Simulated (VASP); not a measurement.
# CuPd (Pm-3m) in VASP: notebook

Runs on CuPd. Level: r2SCAN. Tasks: single point.

All numbers are computed with VASP 6.6.1; they aren't measurements. Logs are shortened: lines on timing, memory, paths and dates and some standing lists are left out, and cuts for length are marked.

## 1. The cell of the first run

Symmetry: Pm-3m, No. 221, cubic system. Conventional cell: a = 3.022 Å, b = 3.022 Å, c = 3.022 Å, α = 90.00°, β = 90.00°, γ = 90.00°. Within 3.5 Å of Cu (site symmetry m-3m) lie 8 Pd at 2.62 Å and 6 Cu at 3.02 Å. Pd (site symmetry m-3m) has 8 Cu at 2.62 Å and 6 Pd at 3.02 Å within 3.5 Å.

## 2. Single point, r2SCAN

Contents of POSCAR:

```
CuPd
1.0
    3.0215528000      0.0000000000      0.0000000000
    0.0000000000      3.0215528000      0.0000000000
    0.0000000000      0.0000000000      3.0215528000
Cu Pd
1 1
Direct
    0.0000000000      0.0000000000      0.0000000000
    0.5000000000      0.5000000000      0.5000000000
```

Contents of INCAR.step1:

```
ALGO = Normal
EDIFF = 1E-4
ENCUT = 520
GGA = PE
ISMEAR = -1
LASPH = True
LCHARG = False
LREAL = False
LWAVE = True
NBANDS = 18
NELM = 80
PREC = Accurate
SIGMA = 0.1
```

Contents of INCAR.step2:

```
ALGO = Normal
EDIFF = 1E-7
ENCUT = 520
ISIF = 2
ISMEAR = -1
ISTART = 1
LASPH = True
LCHARG = True
LELF = True
LMIXTAU = True
LREAL = False
LVHAR = True
LWAVE = False
METAGGA = R2SCAN
NBANDS = 18
NELM = 80
PREC = Accurate
SIGMA = 0.1
```

Contents of KPOINTS:

```
k-points
0
Gamma
  11 11 11
```

Potentials or basis: VASP PAW PBE potentials, release 64 (Cu, Pd).

Command:

```
$ cat potpaw_PBE.64/Cu/POTCAR potpaw_PBE.64/Pd/POTCAR > POTCAR
$ cp INCAR.step1 INCAR
$ mpirun -np 1 vasp_std > vasp.out
$ cp INCAR.step2 INCAR
$ mpirun -np 1 vasp_std > vasp.out
```

OUTCAR:

```text
EDIFF = 1E-7
   ENCUT = 520
   ISIF = 2
   ISMEAR = -1
   ISTART = 1
   LASPH = True
   LREAL = False
   METAGGA = R2SCAN
   NELM = 80
   PREC = Accurate

 ion  position               nearest neighbor table
   1  0.000  0.000  0.000-   2 2.62   2 2.62   2 2.62   2 2.62   2 2.62   2 2.62   2 2.62   2 2.62

   2  0.500  0.500  0.500-   1 2.62   1 2.62   1 2.62   1 2.62   1 2.62   1 2.62   1 2.62   1 2.62

  LATTYP: Found a simple cubic cell.
 ALAT       =     3.0215528000

  Lattice vectors:

 A1 = (   3.0215528000,   0.0000000000,   0.0000000000)
 A2 = (   0.0000000000,   3.0215528000,   0.0000000000)
 A3 = (   0.0000000000,   0.0000000000,   3.0215528000)

Analysis of symmetry for initial positions (statically):
=====================================================================
 Subroutine PRICEL returns:
 Original cell was already a primitive cell.

 Routine SETGRP: Setting up the symmetry group for a
 simple cubic supercell.

 Subroutine GETGRP returns: Found 48 space group operations
 (whereof 48 operations were pure point group operations)
 out of a pool of 48 trial point group operations.

The static configuration has the point symmetry O_h .

Analysis of symmetry for dynamics (positions and initial velocities):
=====================================================================
 Subroutine PRICEL returns:
 Original cell was already a primitive cell.

 Routine SETGRP: Setting up the symmetry group for a
 simple cubic supercell.

 Subroutine GETGRP returns: Found 48 space group operations
 (whereof 48 operations were pure point group operations)
 out of a pool of 48 trial point group operations.

The dynamic configuration has the point symmetry O_h .

 Subroutine INISYM returns: Found 48 space group operations
 (whereof 48 operations are pure point group operations),
 and found     1 'primitive' translations

----------------------------------------------------------------------------------------

                                     Primitive cell

  volume of cell :      27.5861

  direct lattice vectors                    reciprocal lattice vectors
     3.021552800  0.000000000  0.000000000     0.330955660  0.000000000  0.000000000
     0.000000000  3.021552800  0.000000000     0.000000000  0.330955660  0.000000000
     0.000000000  0.000000000  3.021552800     0.000000000  0.000000000  0.330955660

  length of vectors
     3.021552800  3.021552800  3.021552800     0.330955660  0.330955660  0.330955660

  position of ions in fractional coordinates (direct lattice)
     0.000000000  0.000000000  0.000000000
     0.500000000  0.500000000  0.500000000

  ion indices of the primitive-cell ions
   primitive index   ion index
                 1           1
                 2           2

----------------------------------------------------------------------------------------

 KPOINTS: k-points

Automatic generation of k-mesh.
 Grid dimensions read from file:
 generate k-points for:   11   11   11

 Generating k-lattice:

  Cartesian coordinates                     Fractional coordinates (reciprocal lattice)
     0.030086878  0.000000000  0.000000000     0.090909091  0.000000000  0.000000000
     0.000000000  0.030086878  0.000000000     0.000000000  0.090909091  0.000000000
     0.000000000  0.000000000  0.030086878     0.000000000  0.000000000  0.090909091

  Length of vectors
     0.030086878  0.030086878  0.030086878

  Shift w.r.t. Gamma in fractional coordinates (k-lattice)
     0.000000000  0.000000000  0.000000000

 Subroutine IBZKPT returns following result:
 ===========================================

 Found     56 irreducible k-points:

 Following reciprocal coordinates:
            Coordinates               Weight
  0.000000  0.000000  0.000000      1.000000
  0.090909  0.000000  0.000000      6.000000
  0.181818  0.000000  0.000000      6.000000
  0.272727  0.000000  0.000000      6.000000
  0.363636  0.000000  0.000000      6.000000
  0.454545  0.000000  0.000000      6.000000
[... 16 lines left out ...]
  0.181818  0.090909  0.090909     24.000000
  0.272727  0.090909  0.090909     24.000000
 [... further k-points ...]
   k-points           NKPTS =     56   k-points in BZ     NKDIM =     56   number of bands    NBANDS=     18
   number of dos      NEDOS =    301   number of ions     NIONS =      2
   total plane-waves  NPLWV =  13824
   dimension x,y,z NGX =    24 NGY =   24 NGZ =   24
   dimension x,y,z NGXF=    48 NGYF=   48 NGZF=   48
   ions per type =               1   1
   NGX,Y,Z   is equivalent  to a cutoff of  13.20, 13.20, 13.20 a.u.
   NGXF,Y,Z  is equivalent  to a cutoff of  26.41, 26.41, 26.41 a.u.
 SYSTEM =  unknown system
   PREC   = accura    normal or accurate (medium, high low for compatibility)
   ISTART =      1    job   : 0-new  1-cont  2-samecut
   ICHARG =      0    charge: 1-file 2-atom 10-const
   ISPIN  =      1    spin polarized calculation?
   LNONCOLLINEAR =      F non collinear calculations
   LSORBIT =      F    spin-orbit coupling
   LASPH  =      T    aspherical Exc in radial PAW
   ENCUT  =  520.0 eV  38.22 Ry    6.18 a.u.   5.62  5.62  5.62*2*pi/ulx,y,z
   NELM   =     80;   NELMIN=  2; NELMDL=  0     # of ELM steps
   EDIFF  = 0.1E-06   stopping-criterion for ELM
   LREAL  =      F    real-space projection
   EDIFFG = 0.1E-05   stopping-criterion for IOM
   NSW    =      0    number of steps for IOM
   IBRION =     -1    ionic relax: 0-MD 1-quasi-New 2-CG
   NFREE  =      0    steps in history (QN), initial steepest desc. (CG)
   ISIF   =      2    stress and relaxation
   ISYM   =      2    0-nonsym 1-usesym 2-fastsym
   POTIM  = 0.5000    time-step for ionic-motion
   TEBEG  =    0.0;   TEEND  =   0.0 temperature during run
   PSTRESS=    0.0 pullay stress
   NELECT =      21.0000    total number of electrons
   NUPDOWN=      -1.0000    fix difference up-down
   EMIN   =  10.00;   EMAX   =-10.00  energy-range for DOS
   EFERMI =   0.00;   METHOD = LEGACY
   ISMEAR =    -1;   SIGMA  =   0.10  broadening in eV -4-tet -1-fermi 0-gaus
   EFERMI_NEDOS =   21; number of points for ismear=-14 and -15
   IALGO  =     38    algorithm
   IMIX   =      4    mixing-type and parameters
     AMIX     =   0.40;   BMIX     =  1.00
     AMIX_MAG =   1.60;   BMIX_MAG =  1.00
  volume/ion in A,a.u.               =      13.79        93.08
  Fermi-wavevector in a.u.,A,eV,Ry     =   1.494805  2.824771 30.401410  2.234441
  Thomas-Fermi vector in A             =   2.607030
   LORBIT       =      0    0 simple, 1 ext, 2 COOP (PROOUT), +10 PAW based schemes
   METAGGA = R2SCAN    functional components
   LHFCALC =     F    Hartree Fock is set to
   AEXX    =    0.0000 exact exchange contribution
   IVDW    =     0    specifies the selected vdW correction
   LEPSILON=     F    determine dielectric tensor
   LRPA    =     F    only Hartree local field effects (RPA)
 non-spin polarized calculation
  energy-cutoff  :      520.00
  volume of cell :       27.59
 maximum number of plane-waves:       753
 NGX is ok and might be reduce to    24
   NGX = 11   NGY = 11   NGZ = 11

 number of electron      20.9999999 magnetization

 Free energy of the ion-electron system (eV)
  ---------------------------------------------------
  ext. energy  EPLUGINS =         0.00000000
  ---------------------------------------------------
  free energy    TOTEN  =       -34.03661892 eV

  energy without entropy =      -33.99523028  energy(sigma->0) =      -34.01592460

 E-fermi :   7.7713     XC(G=0): -13.6525

 val. band max:        7.7181506208   @ k =   0.4545   0.1818   0.0909
 cond. band min:       7.8217979713   @ k =   0.3636   0.3636   0.0909
 fundamental gap:      0.1036473505
 Fermi energy:         7.7713134181

 k-point     1 :       0.0000    0.0000    0.0000
  band No.  band energies     occupation
      1       0.0756      2.00000
      2       3.2768      2.00000
      3       3.2768      2.00000
      4       5.3262      2.00000
      5       5.3262      2.00000
      6       5.3262      2.00000
[... 10 lines left out ...]
     17      24.9141      0.00000
     18      30.8752      0.00000

 k-point     2 :       0.0909    0.0000    0.0000
  band No.  band energies     occupation
      1       0.2359      2.00000
      2       3.3387      2.00000
      3       3.3562      2.00000
      4       5.3251      2.00000
      5       5.3251      2.00000
      6       5.3666      2.00000
[... 10 lines left out ...]
     17      25.8097      0.00000
     18      30.2069      0.00000

 k-point     3 :       0.1818    0.0000    0.0000
  band No.  band energies     occupation
      1       0.7032      2.00000
      2       3.5194      2.00000
      3       3.5699      2.00000
      4       5.3283      2.00000
      5       5.3283      2.00000
      6       5.4840      2.00000
[... 10 lines left out ...]
     17      28.4057      0.00000
     18      29.5308      0.00000

 k-point     4 :       0.2727    0.0000    0.0000
  band No.  band energies     occupation
      1       1.4318      2.00000
      2       3.8024      2.00000
      3       3.8399      2.00000
      4       5.3540      2.00000
      5       5.3540      2.00000
      6       5.6673      2.00000
[... 375 lines left out ...]
      4       5.2392      2.00000
      5       5.2392      2.00000
      6       5.5986      2.00000
[... 10 lines left out ...]
     17      26.6494      0.00000
     18      29.6133      0.00000

 k-point    23 :       0.1818    0.0909    0.0909
  band No.  band energies     occupation
      1       0.9998      2.00000
      2       3.6501      2.00000
      3       3.7037      2.00000
      4       5.1546      2.00000
      5       5.2133      2.00000
      6       5.8046      2.00000
[... 10 lines left out ...]
     17      28.4410      0.00000
     18      28.5305      0.00000

 k-point    24 :       0.2727    0.0909    0.0909
  band No.  band energies     occupation
      1       1.6928      2.00000
      2       3.9041      2.00000
      3       3.9621      2.00000
      4       5.1340      2.00000
      5       5.1769      2.00000
      6       5.9765      2.00000
[... 10 lines left out ...]
     17      26.8093      0.00000
     18      27.4310      0.00000

 [... further k-points ...]
[... 5 lines left out ...]
  --------------------------------------------------------------------------------------
  -------------------------------------------------------------------------------------
  Total       -1.0060596     -1.0060596     -1.0060596      0.0000000     -0.0000000      0.0000000
  in kB      -58.4310570    -58.4310570    -58.4310570      0.0000000     -0.0000000      0.0000000
  external PRESSURE =     -58.4310570 kB  Pullay stress =       0.0000000 kB

 VOLUME and BASIS-vectors are now :
 -----------------------------------------------------------------------------
  energy-cutoff  :      520.00
  volume of cell :       27.59
      direct lattice vectors                 reciprocal lattice vectors
     3.021552800  0.000000000  0.000000000     0.330955660  0.000000000  0.000000000
     0.000000000  3.021552800  0.000000000     0.000000000  0.330955660  0.000000000
     0.000000000  0.000000000  3.021552800     0.000000000  0.000000000  0.330955660

 POSITION                                       TOTAL-FORCE (eV/Angst)
 -----------------------------------------------------------------------------------
      0.00000      0.00000      0.00000         0.000000      0.000000      0.000000
      1.51078      1.51078      1.51078         0.000000      0.000000      0.000000
 -----------------------------------------------------------------------------------
    total drift:                                0.000000      0.000000     -0.000000

  FREE ENERGIE OF THE ION-ELECTRON SYSTEM (eV)
  ---------------------------------------------------
  free  energy   TOTEN  =       -34.0366189180 eV

  energy  without entropy=      -33.9952302808  energy(sigma->0) =      -34.01592460
```

Run time: 84 s. Hardware: 1 thread of Intel Xeon 8259CL, shared host; peak memory 0.16 GiB.

Results:

```yaml
Free_energy: -34.0366 eV
Pressure: -5.8 GPa
Band_gap_on_the_k_mesh: zero (an odd number of electrons rules out a gap without spin polarisation)
```

Levels at points of the mesh, in eV from the Fermi level:
| k point | band 7 | band 8 | band 9 | band 10 | band 11 | band 12 | band 13 | band 14 | band 15 | band 16 |
| --- | --- | --- | --- | --- | --- | --- | --- | --- | --- | --- |
| (0.00, 0.00, 0.00) | -1.20 | -1.20 | -0.23 | -0.23 | -0.23 | 9.28 | 9.28 | 9.28 | 16.18 | 16.18 |

Caveat: the cell stands under tension; the PAW data sets were made with another functional, which shifts forces and pressure a little.

## 3. Single point, r2SCAN

This run uses another cell than the first one, of 14.06 Å³/atom.

Contents of POSCAR:

```
CuPd
1.0
    3.0407988800      0.0000000000      0.0000000000
    0.0000000000      3.0407988800      0.0000000000
    0.0000000000      0.0000000000      3.0407988800
Cu Pd
1 1
Direct
    0.0000000000      0.0000000000      0.0000000000
    0.5000000000      0.5000000000      0.5000000000
```

INCAR.step1, as its differences from that of step 2:

```diff
@@ -10,3 +10,3 @@
 NBANDS = 18
-NELM = 80
+NELM = 60
 PREC = Accurate
```

Contents of INCAR.step2:

```
ALGO = Normal
EDIFF = 1E-7
ENCUT = 520
ISIF = 2
ISMEAR = -1
ISTART = 1
LASPH = True
LCHARG = False
LMIXTAU = True
LREAL = False
LWAVE = False
METAGGA = R2SCAN
NBANDS = 18
NELM = 60
PREC = Accurate
SIGMA = 0.1
```

KPOINTS is that of step 2.

Potentials or basis: VASP PAW PBE potentials, release 64 (Cu, Pd).

Command:

```
$ cat potpaw_PBE.64/Cu/POTCAR potpaw_PBE.64/Pd/POTCAR > POTCAR
$ cp INCAR.step1 INCAR
$ mpirun -np 1 vasp_std > vasp.out
$ cp INCAR.step2 INCAR
$ mpirun -np 1 vasp_std > vasp.out
```

It took 82 s on 1 thread of Intel Xeon 8259CL, shared host; peak memory 0.16 GiB.

Results (log left out):

| Property | Result |
| --- | --- |
| Free energy | -34.0132 eV |
| Pressure | -8.4 GPa |
| Band gap on the k mesh | zero (an odd number of electrons rules out a gap without spin polarisation) |

Levels at points of the mesh, in eV from the Fermi level:
| k point | band 7 | band 8 | band 9 | band 10 | band 11 | band 12 | band 13 | band 14 | band 15 | band 16 |
| --- | --- | --- | --- | --- | --- | --- | --- | --- | --- | --- |
| (0.00, 0.00, 0.00) | -1.18 | -1.18 | -0.24 | -0.24 | -0.24 | 9.20 | 9.20 | 9.20 | 15.99 | 15.99 |

Caveat: the cell stands under tension; the PAW data sets were made with another functional, which shifts forces and pressure a little.
